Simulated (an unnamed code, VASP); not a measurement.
# Cross-check of Ca8Mg8Cu between VASP and the unnamed code, part 2 of 2

One calculation is typed for both programs; each brings its own data sets and cutoff. How far apart do they land? The structure shown is the end of the VASP relaxation below.

VASP 6.6.1 and the unnamed code.

So far: The starting structure; VASP: relaxation, PBE.

## (3) the unnamed code: single point, PBE

Level of this step: the unnamed code beside VASP: Kohn-Sham DFT, plane waves, PBE (unnamed code).

The unnamed code runs on its default PAW (the set named soft_2) files.

The same cell, functional, mesh and smearing now go to the unnamed code, which takes its cutoff from its data sets.

Contents of input.yaml:

```yaml
crystal:
  lattice:
    - [8.05474476, 0.0, 0.0]
    - [0.0, 5.57959415, 0.0]
    - [0.0, 0.0, 23.36200564]
  atoms:
    - { symbol: Ca, position: [0.0, 0.28150113, 0.32103408] }
    - { symbol: Ca, position: [0.5, 0.28150113, 0.32103408] }
    - { symbol: Ca, position: [0.0, 0.80250189, 0.44034469] }
    - { symbol: Ca, position: [0.5, 0.80250189, 0.44034469] }
    - { symbol: Ca, position: [0.99996242, 0.30858127, 0.56105068] }
    - { symbol: Ca, position: [0.50000198, 0.30943251, 0.55485032] }
    - { symbol: Ca, position: [0.99995364, 0.81353399, 0.68027367] }
    - { symbol: Ca, position: [0.49999288, 0.82029273, 0.68000263] }
    - { symbol: Mg, position: [0.25, 0.78150113, 0.32103408] }
    - { symbol: Mg, position: [0.75, 0.78150113, 0.32103408] }
    - { symbol: Mg, position: [0.25, 0.30250189, 0.44034469] }
    - { symbol: Mg, position: [0.75, 0.30250189, 0.44034469] }
    - { symbol: Mg, position: [0.249333, 0.8088993, 0.56199559] }
    - { symbol: Mg, position: [0.7506967, 0.80897286, 0.56193407] }
    - { symbol: Mg, position: [0.27803318, 0.32079533, 0.67075786], spin: 0.6 }
    - { symbol: Mg, position: [0.72188389, 0.32059044, 0.67081429], spin: 0.6 }
    - { symbol: Cu, position: [1.37e-06, 0.31268005, 0.72596915], spin: 0.6 }
hamiltonian:
  xc: pbe
  pseudopotentials: { kind: paw }
magnetization:
  spin_polarized: true
kpoints:
  mp_grid: { grid: [2, 3, 1] }
scf:
  occupations: { method: gaussian, width: 0.1 }
  n_extra_bands: 10
output:
  forces: true
  eigenvalues: true
```

Run with:

```console
$ dft run input.yaml --threads 8 --pin off --max-ram 18432MiB --backend cpu --events-out ev --progress --plain --runs-dir out
```

Numbers of over 12 decimals in the logs are rounded to 6 here.

Log:

```text
Warning: the band count 100 (scf.n_extra_bands) hosts the net moment |M| = 1.8000 μB (N_el = 179) but caps the reachable moment at 2·n_bands − N_el = 21.0000 μB, below the 109 bands that the automatic rule leaves for it — a moment growing past the seed, or the majority channel's smearing tail, pins there with fewer empty majority states than that count leaves; raise or omit scf.n_extra_bands unless the cap is intended
scf.n_extra_bands = 10 over 90 filled bands (N_el = 179.0): the run solves 100 bands
Engine: dft, aarch64-unknown-linux-gnu
Pseudopotentials: kind: paw
Pseudopotential: Ca, paw, valence charge 10, recommended cutoff 420 eV (normal), Ca.paw
Pseudopotential: Mg, paw, valence charge 10, recommended cutoff 420 eV (normal), Mg.paw
Pseudopotential: Cu, paw, valence charge 19, recommended cutoff 420 eV (normal), Cu.paw
Functional definition: PBE
  parameter kappa = 0.804
  parameter beta = 0.066725
  exchange = pbe_x(kappa = kappa, mu = beta*pi^2/3)
  correlation = pbe_c(beta = beta)
Crystal: 17 atoms, lattice volume = 1049.940 Å³
Basis set: ecut = 420 eV, 20571 PW (Γ), exchange–correlation on 108×80×320 points (8 copies of the dense FFT grid, shifted against one another)
Bands: 100, of which v1, the nominal top of the filled ones, is band 90 counted from 1 (89 counted from 0)
Symmetry: 1 space group operations
Space group: P1 (ITA 1), of the structure as read, at distance tolerance 1.0e-4 Å
Magnetic group: BNS 1.1 (UNI 1), of the structure as read, at distance tolerance 1.0e-4 Å
k-points: 4 of 6 (time reversal used)
Non-local potential: Ca, projectors of the file, l = 0: 3, l = 1: 2, l = 2: 2
Non-local potential: Mg, projectors of the file, l = 0: 3, l = 1: 2, l = 2: 1
Non-local potential: Cu, projectors of the file, l = 0: 3, l = 1: 2, l = 2: 3, l = 3: 1
PAW form: soft (Blöchl's): semilocal exchange-correlation on the pseudo side does not see the compensation charge
PAW one-centre angular grid: Ca, 110 points (default); XC on 64 Gauss nodes
PAW one-centre angular grid: Mg, 110 points (default); XC on 64 Gauss nodes
PAW one-centre angular grid: Cu, 590 points (default); XC on 64 Gauss nodes
Initial density: superposition of atomic densities (neutral atoms: chi_scale 0, normalization atom)
Starting moments: Σ|m| = 1.8 μB on 3 of 17 sites
Initial wavefunctions: pseudopotential atomic-orbital guess
Functional: x = pbe(κ = 0.804, μ = 0.219515), c = pbe(β = 0.066725)
SCF iter   1: F=—  HF=-36550.456978 eV  |F-HF|=—  |Δ(HF+E_count)|=         —  Δρ=2.69e-2 (↑2.69e-2 ↓1.89e-2)  dr2=4.28e1  dr2_m=1.69e0  M=0.392 μB ∫|m|=0.539 μB  β_m=0.30  ethr=3.10e-3  ⟨swp⟩=13.8  Hψ=4935  notcnv=0
preconditioner: auto → LDOS  [metal: Δε(μ)=0.011 eV  Ē_g=2.474 eV  σ=0.100 eV  W_gap=0.06  n_scr=148 (ndim 8)  ℏωp=7.5 eV  f_vac=0.441  D(μ)=16.82/eV (n_scr^D=90)]
spin=Collinear: LDOS preconditioning applied to the charge; magnetization (m = ρ↑ − ρ↓) channel mixes plain (no charge-response kernel on spin).
SCF iter   2: F=—  HF=-36548.842844 eV  |F-HF|=—  |Δ(HF+E_count)|=    1.61e0  Δρ=1.64e-2 (↑1.64e-2 ↓9.73e-3)  dr2=1.77e1  dr2_m=1.03e0  M=0.234 μB ∫|m|=0.329 μB  β_m=0.30  ethr=3.10e-3  ⟨swp⟩=2.2  Hψ=1150  notcnv=0  defer=20
SCF iter   3: F=—  HF=-36547.979786 eV  |F-HF|=—  |Δ(HF+E_count)|=   8.63e-1  Δρ=1.29e-2 (↑1.29e-2 ↓6.89e-3)  dr2=5.15e0  dr2_m=5.56e-1  M=0.169 μB ∫|m|=0.257 μB  β_m=0.30  ethr=3.10e-3  ⟨swp⟩=2.8  Hψ=1015  notcnv=0  defer=20
SCF iter   4: F=—  HF=-36547.868321 eV  |F-HF|=—  |Δ(HF+E_count)|=   1.11e-1  Δρ=9.05e-3 (↑9.05e-3 ↓4.73e-3)  dr2=2.58e0  dr2_m=3.12e-1  M=0.125 μB ∫|m|=0.198 μB  β_m=0.30  ethr=2.87e-3  ⟨swp⟩=1.9  Hψ=934  notcnv=0  defer=17
SCF iter   5: F=—  HF=-36547.797632 eV  |F-HF|=—  |Δ(HF+E_count)|=   7.07e-2  Δρ=4.82e-3 (↑4.82e-3 ↓4.06e-3)  dr2=1.34e-1  dr2_m=1.80e-1  M=0.105 μB ∫|m|=0.152 μB  β_m=0.30  ethr=1.44e-3  ⟨swp⟩=3.5  Hψ=1196  notcnv=0  defer=12
SCF iter   6: F=—  HF=-36547.818023 eV  |F-HF|=—  |Δ(HF+E_count)|=   2.04e-2  Δρ=3.55e-3 (↑3.55e-3 ↓2.89e-3)  dr2=3.76e-2  dr2_m=9.55e-2  M=0.091 μB ∫|m|=0.130 μB  β_m=0.30  ethr=7.49e-5  ⟨swp⟩=2.0  Hψ=1099  notcnv=0  defer=12
SCF iter   7: F=—  HF=-36547.847620 eV  |F-HF|=—  |Δ(HF+E_count)|=   2.96e-2  Δρ=2.33e-3 (↑2.31e-3 ↓2.33e-3)  dr2=7.00e-3  dr2_m=5.15e-2  M=0.080 μB ∫|m|=0.112 μB  β_m=0.30  ethr=2.10e-5  ⟨swp⟩=2.1  Hψ=1025  notcnv=0  defer=12
SCF iter   8: F=—  HF=-36547.853161 eV  |F-HF|=—  |Δ(HF+E_count)|=   5.54e-3  Δρ=1.77e-3 (↑1.62e-3 ↓1.77e-3)  dr2=2.00e-3  dr2_m=2.75e-2  M=0.072 μB ∫|m|=0.099 μB  β_m=0.30  ethr=3.91e-6  ⟨swp⟩=2.0  Hψ=991  notcnv=0  defer=12
Mixer restart at iter 8: flushing history
spin-set hold released at iteration 8 (site moments contracting): the magnetisation degrees of freedom join the quasi-Newton model from the next iteration; the mixer history was flushed
SCF iter   9: F=—  HF=-36547.855201 eV  |F-HF|=—  |Δ(HF+E_count)|=   2.04e-3  Δρ=1.25e-3 (↑1.25e-3 ↓1.23e-3)  dr2=7.74e-4  dr2_m=1.47e-2  M=0.065 μB ∫|m|=0.088 μB  β_m=0.65  ethr=1.12e-6  ⟨swp⟩=1.5  Hψ=823  notcnv=0  defer=12
[...]
SCF iter  11: F=—  HF=-36547.857724 eV  |F-HF|=—  |Δ(HF+E_count)|=   1.50e-3  Δρ=8.43e-5 (↑8.43e-5 ↓5.28e-5)  dr2=3.67e-5  dr2_m=4.11e-5  M=0.039 μB ∫|m|=0.049 μB  β_m=0.73  ethr=4.32e-7  ⟨swp⟩=3.0  Hψ=1699  notcnv=0  defer=12
SCF iter  12: F=—  HF=-36547.857789 eV  |F-HF|=—  |Δ(HF+E_count)|=   6.50e-5  Δρ=3.63e-5 (↑3.63e-5 ↓2.09e-5)  dr2=8.91e-6  dr2_m=6.60e-6  M=0.033 μB ∫|m|=0.039 μB  β_m=0.86  ethr=2.05e-8  ⟨swp⟩=2.1  Hψ=1024  notcnv=0  defer=12
SCF iter  13: F=—  HF=-36547.857806 eV  |F-HF|=—  |Δ(HF+E_count)|=   1.71e-5  Δρ=1.00e-5 (↑8.96e-6 ↓1.00e-5)  dr2=1.07e-6  dr2_m=6.00e-7  M=0.024 μB ∫|m|=0.028 μB  β_m=0.93  ethr=4.98e-9  ⟨swp⟩=3.0  Hψ=1339  notcnv=0  defer=12
SCF iter  14: F=—  HF=-36547.857811 eV  |F-HF|=—  |Δ(HF+E_count)|=   5.29e-6  Δρ=6.06e-6 (↑5.81e-6 ↓6.06e-6)  dr2=2.33e-7  dr2_m=2.98e-7  M=0.018 μB ∫|m|=0.021 μB  β_m=0.97  ethr=5.97e-10  ⟨swp⟩=3.0  Hψ=1636  notcnv=0  defer=12
SCF iter  15: F=—  HF=-36547.857816 eV  |F-HF|=—  |Δ(HF+E_count)|=   4.17e-6  Δρ=3.81e-6 (↑3.57e-6 ↓3.81e-6)  dr2=1.88e-7  dr2_m=1.04e-7  M=0.012 μB ∫|m|=0.013 μB  β_m=0.98  ethr=5.59e-11  ⟨swp⟩=19.0  Hψ=4083  notcnv=0
SCF iter  16: F=—  HF=-36547.857817 eV  |F-HF|=—  |Δ(HF+E_count)|=   1.72e-6  Δρ=1.99e-6 (↑1.99e-6 ↓1.79e-6)  dr2=4.31e-8  dr2_m=3.14e-8  M=0.006 μB ∫|m|=0.007 μB  β_m=0.99  ethr=5.59e-11  ⟨swp⟩=3.5  Hψ=3380  notcnv=0
SCF iter  17: F=—  HF=-36547.857818 eV  |F-HF|=—  |Δ(HF+E_count)|=   6.40e-7  Δρ=1.04e-6 (↑1.04e-6 ↓9.89e-7)  dr2=1.81e-8  dr2_m=6.08e-9  M=0.003 μB ∫|m|=0.003 μB  β_m=0.99  ethr=2.41e-11  ⟨swp⟩=6.2  Hψ=2929  notcnv=0
SCF iter  18: F=—  HF=-36547.857818 eV  |F-HF|=—  |Δ(HF+E_count)|=   1.41e-7  Δρ=4.27e-7 (↑4.27e-7 ↓3.71e-7)  dr2=2.08e-9  dr2_m=1.13e-9  M=0.001 μB ∫|m|=0.001 μB  β_m=1.00  ethr=1.01e-11  ⟨swp⟩=5.8  Hψ=2664  notcnv=0
SCF iter  19: F=—  HF=-36547.857818 eV  |F-HF|=—  |Δ(HF+E_count)|=   1.69e-8  Δρ=2.63e-7 (↑2.61e-7 ↓2.63e-7)  dr2=1.18e-9  dr2_m=3.22e-10  M=0.000 μB ∫|m|=0.001 μB  β_m=0.95  ethr=1.16e-12  ⟨swp⟩=4.2  Hψ=1957  notcnv=0
SCF iter  20: F=-36547.857818 eV  HF=-36547.857818 eV  |F-HF|=5.24e-10  |Δ(HF+E_count)|=   3.29e-9  Δρ=1.49e-7 (↑1.49e-7 ↓1.45e-7)  dr2=3.35e-10  dr2_m=1.26e-10  M=0.000 μB ∫|m|=0.000 μB  ethr=1.00e-12  ⟨swp⟩=3.2  Hψ=1773  notcnv=0
SCF 1 converged in 20 iterations: F = -36547.857818 eV  dr2 = 3.35e-10
  greatest PAW one-centre occupation: 1.000 electrons in one spin orbital (limit 2), on the Cu atom at site 16 (counted from 0), in its partial waves of l = 0
WARN: the starting moments were not kept: the SCF closed with an absolute magnetisation of 2.9e-4 μB, where they sum to 1.8 μB in size (3 sites). That is at most 0.1 of that sum. Measured as dr2_m measures the in/out step, that magnetisation stands 6.0e-10 eV from none, at or under the dr2_threshold of 1.0e-7 eV: it is no larger than a step whose dr2_m would equal this threshold. The system may hold no moment; this S [...]
SCF converged after 20 iterations
Magnetization: 0.0001 μB (89.5001 up, 89.4999 down)
Absolute magnetization: 0.0003 μB (∫|ρ↑−ρ↓|, with the PAW one-centre terms)
Spin contamination: 0.0000 ħ² per cell (⟨S²⟩ above its minimum at these occupations)
Per-site moments (μB) at R_I (Å): [(1.017929282234941e-5, 1.419258), (1.3080343754230894e-5, 1.419258), (9.758564352624713e-7, 1.419258), (3.066586545143563e-6, 1.419258), (2.949100409136376e-6, 1.404329), (7.1155227909429406e-6, 1.338750), (-2.6727181000751033e-6, 1.230332), (-1.7803330266721563e-6, 1.368748), (9.546903040222481e-6, 1.419258), (9.66324278035456e-6, 1.419258), (6.922809358411534e-6, 1.381262), (6.9981405487344285e-6, 1.381254), (-3.430657623075101e-6, 1.409208), (-3.3402516438159007e-6, 1.409447), (1.9800240407040857e-7, 1.066215), (2.776896737546379e-7, 1.066182), (3.144927787423652e-7, 1.066182)]
Free energy (F): -36547.857818 eV
Harris-Foulkes:  -36547.857818 eV  (|F-HF|=5.24e-10)
Internal energy: -36547.783081 eV  (E = F + TS)
E sigma→0 (E₀):  -36547.820450 eV
Entropy (-TS):   -0.074737 eV (-4.396 meV/atom)
Fermi energy:    1.134280 eV
--- Per-component energies (eV) ---
  E_band       = -5565.903595
  E_kinetic    = 3105.029886
  E_local      = -90050.973657  (includes V_loc(G=0)·N_el)
  E_nonlocal   = 1671.118220
  E_hartree    = 41336.400938
  E_xc         = -1399.831425
  E_vxc        = -1758.152120  (∫ρ·V_xc dr)
  E_paw        = -10875.382432  (= ΣΔE_a)
  E_vpaw       = -1205.725803  (= ΣTr[D̂ρ^β])
  E_aug_tail   = 0.000210  (compensation charges beyond the density's cutoff)
  E_ewald      = 19665.855179
  E_smearing   = -0.074737  (= −TS)
  E_closure    = -0.000000  (closes the sum)
  Σ components = -36547.857818   (vs F -36547.857818, Δ=0.00e0)
--- Forces (eV/Å), atoms counted from 1 ---
  atom   1  Ca     0.00011515     0.03706715    -0.01938689
  atom   2  Ca    -0.00012841     0.03551242     0.01086342
  atom   3  Ca     0.00045349    -0.02582473    -0.02791059
  atom   4  Ca    -0.00035577    -0.02098263    -0.06014558
  atom   5  Ca     0.00038501     0.00047700     0.01025336
  atom   6  Ca     0.00027516    -0.01191823     0.01040571
  atom   7  Ca     0.00007194     0.02424642     0.02225217
  atom   8  Ca    -0.00031550    -0.00398460    -0.00252646
  atom   9  Mg    -0.02876231     0.01040918     0.11565556
  atom  10  Mg     0.02876204     0.01042100     0.11560167
  atom  11  Mg    -0.08303492    -0.00629155    -0.06781429
  atom  12  Mg     0.08290645    -0.00639723    -0.06763462
  atom  13  Mg    -0.00706882    -0.00086638    -0.00019519
  atom  14  Mg     0.00607989    -0.00158078     0.00192563
  atom  15  Mg     0.01115128    -0.02618422     0.00121992
  atom  16  Mg    -0.01062301    -0.02395995    -0.00007131
  atom  17  Cu     0.00008861     0.00985632    -0.04248096
  max |Σ_I F_I| component: 1.15e-5 eV/Å
--- Band table (eV; the first three rows and the last of 8) ---
  k-point 0 ↑: bands = [... 86 lower, 0.7936, 0.8200, 0.8924, 1.0404, 1.0818, 1.2671, 1.3182, 1.6361, ... 6 higher]
  k-point 1 ↑: bands = [... 86 lower, 0.3646, 0.6435, 0.8015, 0.8869, 1.2460, 1.2964, 1.5479, 1.6819, ... 6 higher]
  k-point 2 ↑: bands = [... 86 lower, 0.9661, 1.0503, 1.0705, 1.1520, 1.1912, 1.1973, 1.3743, 1.4880, ... 6 higher]
  k-point 3 ↓: bands = [... 86 lower, 0.5110, 0.9160, 1.1725, 1.2663, 1.3004, 1.5089, 1.5489, 1.5688, ... 6 higher]
```

Run time: 25 s. Hardware: 8 threads of Arm Neoverse V2, shared host; peak memory 3.3 GiB; 2.7 min of CPU time.

## (4) Side by side

Known differences besides the potentials themselves: the data sets hold 179 valence electrons in the unnamed code (default PAW (the set named soft_2) files) and 91 in VASP; the cutoff is 420 eV in the unnamed code and 300 eV in VASP (PREC = Normal, projectors in real space); VASP leaves aspherical gradient terms in its spheres out (LASPH is not set), the unnamed code keeps them. Total energies have different zeros and are not compared.

Forces on 9 of the 17 atoms, those with the largest forces and the largest differences (eV/Å; atoms numbered as in POSCAR):

| atom | unnamed code x, y, z | VASP x, y, z |
| --- | --- | --- |
| Ca1 | 0.000, 0.037, -0.019 | 0.000, 0.037, -0.015 |
| Ca4 | 0.000, -0.021, -0.060 | 0.000, -0.021, -0.059 |
| Ca7 | 0.000, 0.024, 0.022 | 0.001, 0.022, 0.008 |
| Mg9 | -0.029, 0.010, 0.116 | -0.029, 0.011, 0.119 |
| Mg10 | 0.029, 0.010, 0.116 | 0.029, 0.011, 0.119 |
| Mg11 | -0.083, -0.006, -0.068 | -0.083, -0.007, -0.069 |
| Mg12 | 0.083, -0.006, -0.068 | 0.083, -0.007, -0.068 |
| Mg15 | 0.011, -0.026, 0.001 | 0.014, -0.026, -0.006 |
| Cu17 | 0.000, 0.010, -0.042 | -0.001, 0.010, -0.032 |

The forces differ by 3.3 meV/Å r.m.s., which is 9.1 % of the r.m.s. force of 0.04 eV/Å (both taken over all components, held atoms included).

## (5) Results

```yaml
r_m_s_force_difference_single_point_pbe: 3.3 meV/Å
```

In words: The r.m.s. force difference is 3.3 meV/Å (single point, PBE), within the 12 meV/Å picked in this series as the mark of a large difference. How closely two codes agree says nothing of how well the functional describes the real material.

[Lines on the potential files, build, host, timing and source positions are cut from VASP's logs without a mark.]

[Logs are printed without paths, hosts, clocks, repeated set-up lines and the standing remarks that a program may print on its own settings, such as how far it seeks lower states.]

[Hosts, paths, dates, database ids (printed as entryN), source tags and the programs' standing remarks are cut or masked in the printed files.]
